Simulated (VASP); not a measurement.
# MnRu (P-6m2) in VASP: notebook, part 2 of 2

VASP 6.6.1. The steps go on from the part before.

### Step 5. Single point, PBEsol

The input, INCAR:

```
ALGO = Fast ; EDIFF = 1E-6
ENCUT = 520 ; GGA = PS
ISIF = 2 ; ISMEAR = 0
LASPH = True ; LCHARG = False
LREAL = False ; LWAVE = False
NBANDS = 20 ; NELM = 80
PREC = Accurate ; SIGMA = 0.15
```

The input, KPOINTS:

```
k-points
0
Gamma
  24 24 14
```

The input, POSCAR:

```
MnRu
1.0
    2.5431267185      0.0000000000      0.0000000000
   -1.2715633593      2.2024123433      0.0000000000
    0.0000000000      0.0000000000      4.3322135126
Mn Ru
1 1
Direct
    0.6666666667      0.3333333333      0.5000000000
    0.3333333333      0.6666666667      0.0000000000
```

Potentials or basis: VASP PAW PBE potentials, release 64 (Mn_pv, Ru_pv).

On the command line:

```console
$ cat potpaw_PBE.64/Mn_pv/POTCAR potpaw_PBE.64/Ru_pv/POTCAR > POTCAR
$ mpirun -np 1 vasp_std > vasp.out
```

OUTCAR:

```text
EDIFF = 1E-6
   ENCUT = 520
   GGA = PS
   ISIF = 2
   ISMEAR = 0
   LASPH = True
   LREAL = False
   NELM = 80
   PREC = Accurate

 ion  position               nearest neighbor table
   1  0.667  0.333  0.500-   2 2.62   2 2.62   2 2.62   2 2.62   2 2.62   2 2.62
   2  0.333  0.667  0.000-   1 2.62   1 2.62   1 2.62   1 2.62   1 2.62   1 2.62

  LATTYP: Found a hexagonal cell.
 ALAT       =     2.5431267185
 C/A-ratio  =     1.7034988784

  Lattice vectors:

 A1 = (   2.5431267185,   0.0000000000,   0.0000000000)
 A2 = (  -1.2715633593,   2.2024123433,   0.0000000000)
 A3 = (   0.0000000000,   0.0000000000,   4.3322135126)

Analysis of symmetry for initial positions (statically):
=====================================================================
 Subroutine PRICEL returns:
 Original cell was already a primitive cell.

 Routine SETGRP: Setting up the symmetry group for a
 hexagonal supercell.

 Subroutine GETGRP returns: Found 12 space group operations
 (whereof 12 operations were pure point group operations)
 out of a pool of 24 trial point group operations.
[... 153 lines left out ...]
   NGX =  9   NGY =  9   NGZ = 17

 number of electron      27.0000011 magnetization

 Free energy of the ion-electron system (eV)
  ---------------------------------------------------
  ext. energy  EPLUGINS =         0.00000000
  ---------------------------------------------------
  free energy    TOTEN  =       -19.64805336 eV

  energy without entropy =      -19.62255428  energy(sigma->0) =      -19.63530382

 E-fermi :  11.6843     XC(G=0): -14.2397

 val. band max:       11.6842787517   @ k =   0.3750   0.0833   0.2857
 cond. band min:      11.6891681213   @ k =   0.4583  -0.0000   0.4286
 fundamental gap:      0.0048893695
 Fermi energy:        11.6843383920

 k-point     1 :       0.0000    0.0000    0.0000
  band No.  band energies     occupation
      1     -36.2521      2.00000
      2     -35.8804      2.00000
      3     -35.8804      2.00000
      4     -31.2283      2.00000
      5     -30.6192      2.00000
      6     -30.6192      2.00000
[... 541 lines left out ...]
     19      22.3274      0.00000
     20      22.9587      0.00000

 [... further k-points ...]
[... 5 lines left out ...]
  --------------------------------------------------------------------------------------
  -------------------------------------------------------------------------------------
  Total        1.7997699      1.7997699     -4.4025268     -0.0000000      0.0000000     -0.0000000
  in kB      118.8368378    118.8368378   -290.6940245     -0.0000000      0.0000000     -0.0000000
  external PRESSURE =     -17.6734497 kB  Pullay stress =       0.0000000 kB

 VOLUME and BASIS-vectors are now :
 -----------------------------------------------------------------------------
  energy-cutoff  :      520.00
  volume of cell :       24.26
      direct lattice vectors                 reciprocal lattice vectors
     2.543126718  0.000000000  0.000000000     0.393216741  0.227023791  0.000000000
    -1.271563359  2.202412343  0.000000000     0.000000000  0.454047582  0.000000000
     0.000000000  0.000000000  4.332213513     0.000000000  0.000000000  0.230828882

 POSITION                                       TOTAL-FORCE (eV/Angst)
 -----------------------------------------------------------------------------------
      1.27156      0.73414      2.16611        -0.000000     -0.000000      0.000000
     -0.00000      1.46827      0.00000         0.000000      0.000000      0.000000
 -----------------------------------------------------------------------------------
    total drift:                                0.000000     -0.000000      0.000000

  FREE ENERGIE OF THE ION-ELECTRON SYSTEM (eV)
  ---------------------------------------------------
  free  energy   TOTEN  =       -19.6480533551 eV

  energy  without entropy=      -19.6225542816  energy(sigma->0) =      -19.63530382
```

OSZICAR:

```text
N       E                     dE             d eps       ncg     rms          rms(c)
DAV:   1     0.272357053520E+03    0.27236E+03   -0.16220E+04 19552   0.169E+03
DAV:   2    -0.142875210666E+02   -0.28664E+03   -0.27753E+03 19700   0.470E+02
DAV:   3    -0.226410865513E+02   -0.83536E+01   -0.82574E+01 21508   0.924E+01
DAV:   4    -0.227247349229E+02   -0.83648E-01   -0.83561E-01 23608   0.897E+00
DAV:   5    -0.227262972469E+02   -0.15623E-02   -0.15617E-02 21260   0.125E+00    0.226E+01
RMM:   6    -0.334468811139E+02   -0.10721E+02   -0.29792E+01 22378   0.486E+01    0.403E+01
RMM:   7    -0.199627695622E+02    0.13484E+02   -0.61468E+00 20542   0.212E+01    0.714E+00
RMM:   8    -0.196662845556E+02    0.29649E+00   -0.22636E-01 21671   0.420E+00    0.234E+00
RMM:   9    -0.196559018858E+02    0.10383E-01   -0.29495E-02 22162   0.128E+00    0.168E+00
RMM:  10    -0.196494645956E+02    0.64373E-02   -0.44192E-03 21826   0.681E-01    0.565E-01
RMM:  11    -0.196481156241E+02    0.13490E-02   -0.25963E-03 21823   0.397E-01    0.153E-01
RMM:  12    -0.196480545444E+02    0.61080E-04   -0.40717E-04 22689   0.170E-01    0.348E-02
RMM:  13    -0.196480534157E+02    0.11287E-05   -0.93104E-05 24425   0.794E-02    0.154E-02
RMM:  14    -0.196480535658E+02   -0.15008E-06   -0.21397E-05 24965   0.366E-02    0.616E-03
RMM:  15    -0.196480533551E+02    0.21062E-06   -0.48532E-06 19438   0.170E-02
   1 F= -.19648053E+02 E0= -.19635304E+02  d E =-.254991E-01
```

stdout:

```text
POSCAR found type information on POSCAR MnRu
 POSCAR found :  2 types and       2 ions
 scaLAPACK will be used
 -----------------------------------------------------------------------------
|                                                                             |
|                                                                             |
|     You enforced a specific xc type in the INCAR file but a different       |
|     I HOPE YOU KNOW WHAT YOU ARE DOING!                                     |
|                                                                             |
 -----------------------------------------------------------------------------

 LDA part: xc-table for (Slater+PW92), standard interpolation
 POSCAR, INCAR and KPOINTS ok, starting setup
 FFT: planning ... GRIDC
 FFT: planning ... GRID_SOFT
 FFT: planning ... GRID
 WAVECAR not read
 entering main loop
```

Run time: 2.2 min. Hardware: 1 thread of AMD EPYC 9R45 (Zen 5), shared host; peak memory 0.3 GiB.

What came out:

| Item | Value |
| --- | --- |
| Free energy | -19.6481 eV |
| Pressure | -1.8 GPa |
| Band gap on the k mesh | zero (an odd number of electrons rules out a gap without spin polarisation) |

Stress tensor (GPa, compression positive):
```
 11.88   0.00   0.00
  0.00  11.88   0.00
  0.00   0.00 -29.07
```

Caveat: the stress differs along the axes, from -29 to 12 GPa; the PAW data sets were made with another functional, which shifts forces and pressure a little; the run has no spin polarisation. Spin polarisation is off, so any magnetic state and its effect on volume and gap are missing.

### Step 6. Summary

```tsv
cell	gap on the mesh (eV)	pressure (GPa)
a = 2.771, b = 2.771, c = 3.648 Å, angles 90.0, 90.0, 120.0°, 2 atoms	none	3.8
a = 2.470, b = 2.470, c = 4.591 Å, angles 90.0, 90.0, 120.0°, 2 atoms	none	6.3
a = 2.699, b = 2.699, c = 3.846 Å, angles 90.0, 90.0, 120.0°, 2 atoms	none	-1.7
a = 2.543, b = 2.543, c = 4.332 Å, angles 90.0, 90.0, 120.0°, 2 atoms	none	-1.8
```

Alike in all rows: task single point; level PBEsol; potentials or basis VASP PAW PBE potentials, release 64 (Mn_pv, Ru_pv); no spin polarisation; k mesh 24 × 24 × 14; cutoff (eV) 520; smearing gaussian 0.15 eV.

Caveats: the PAW data sets were made with another functional, which shifts forces and pressure a little; the run has no spin polarisation; the stress differs along the axes, from -13 to 37 GPa (at least some runs); the stress differs along the axes, from -43 to 31 GPa (at least some runs); the stress differs along the axes, from -13 to 20 GPa (at least some runs); the stress differs along the axes, from -29 to 12 GPa (at least some runs).

Absolute energies hang on the potentials; compare differences alone.
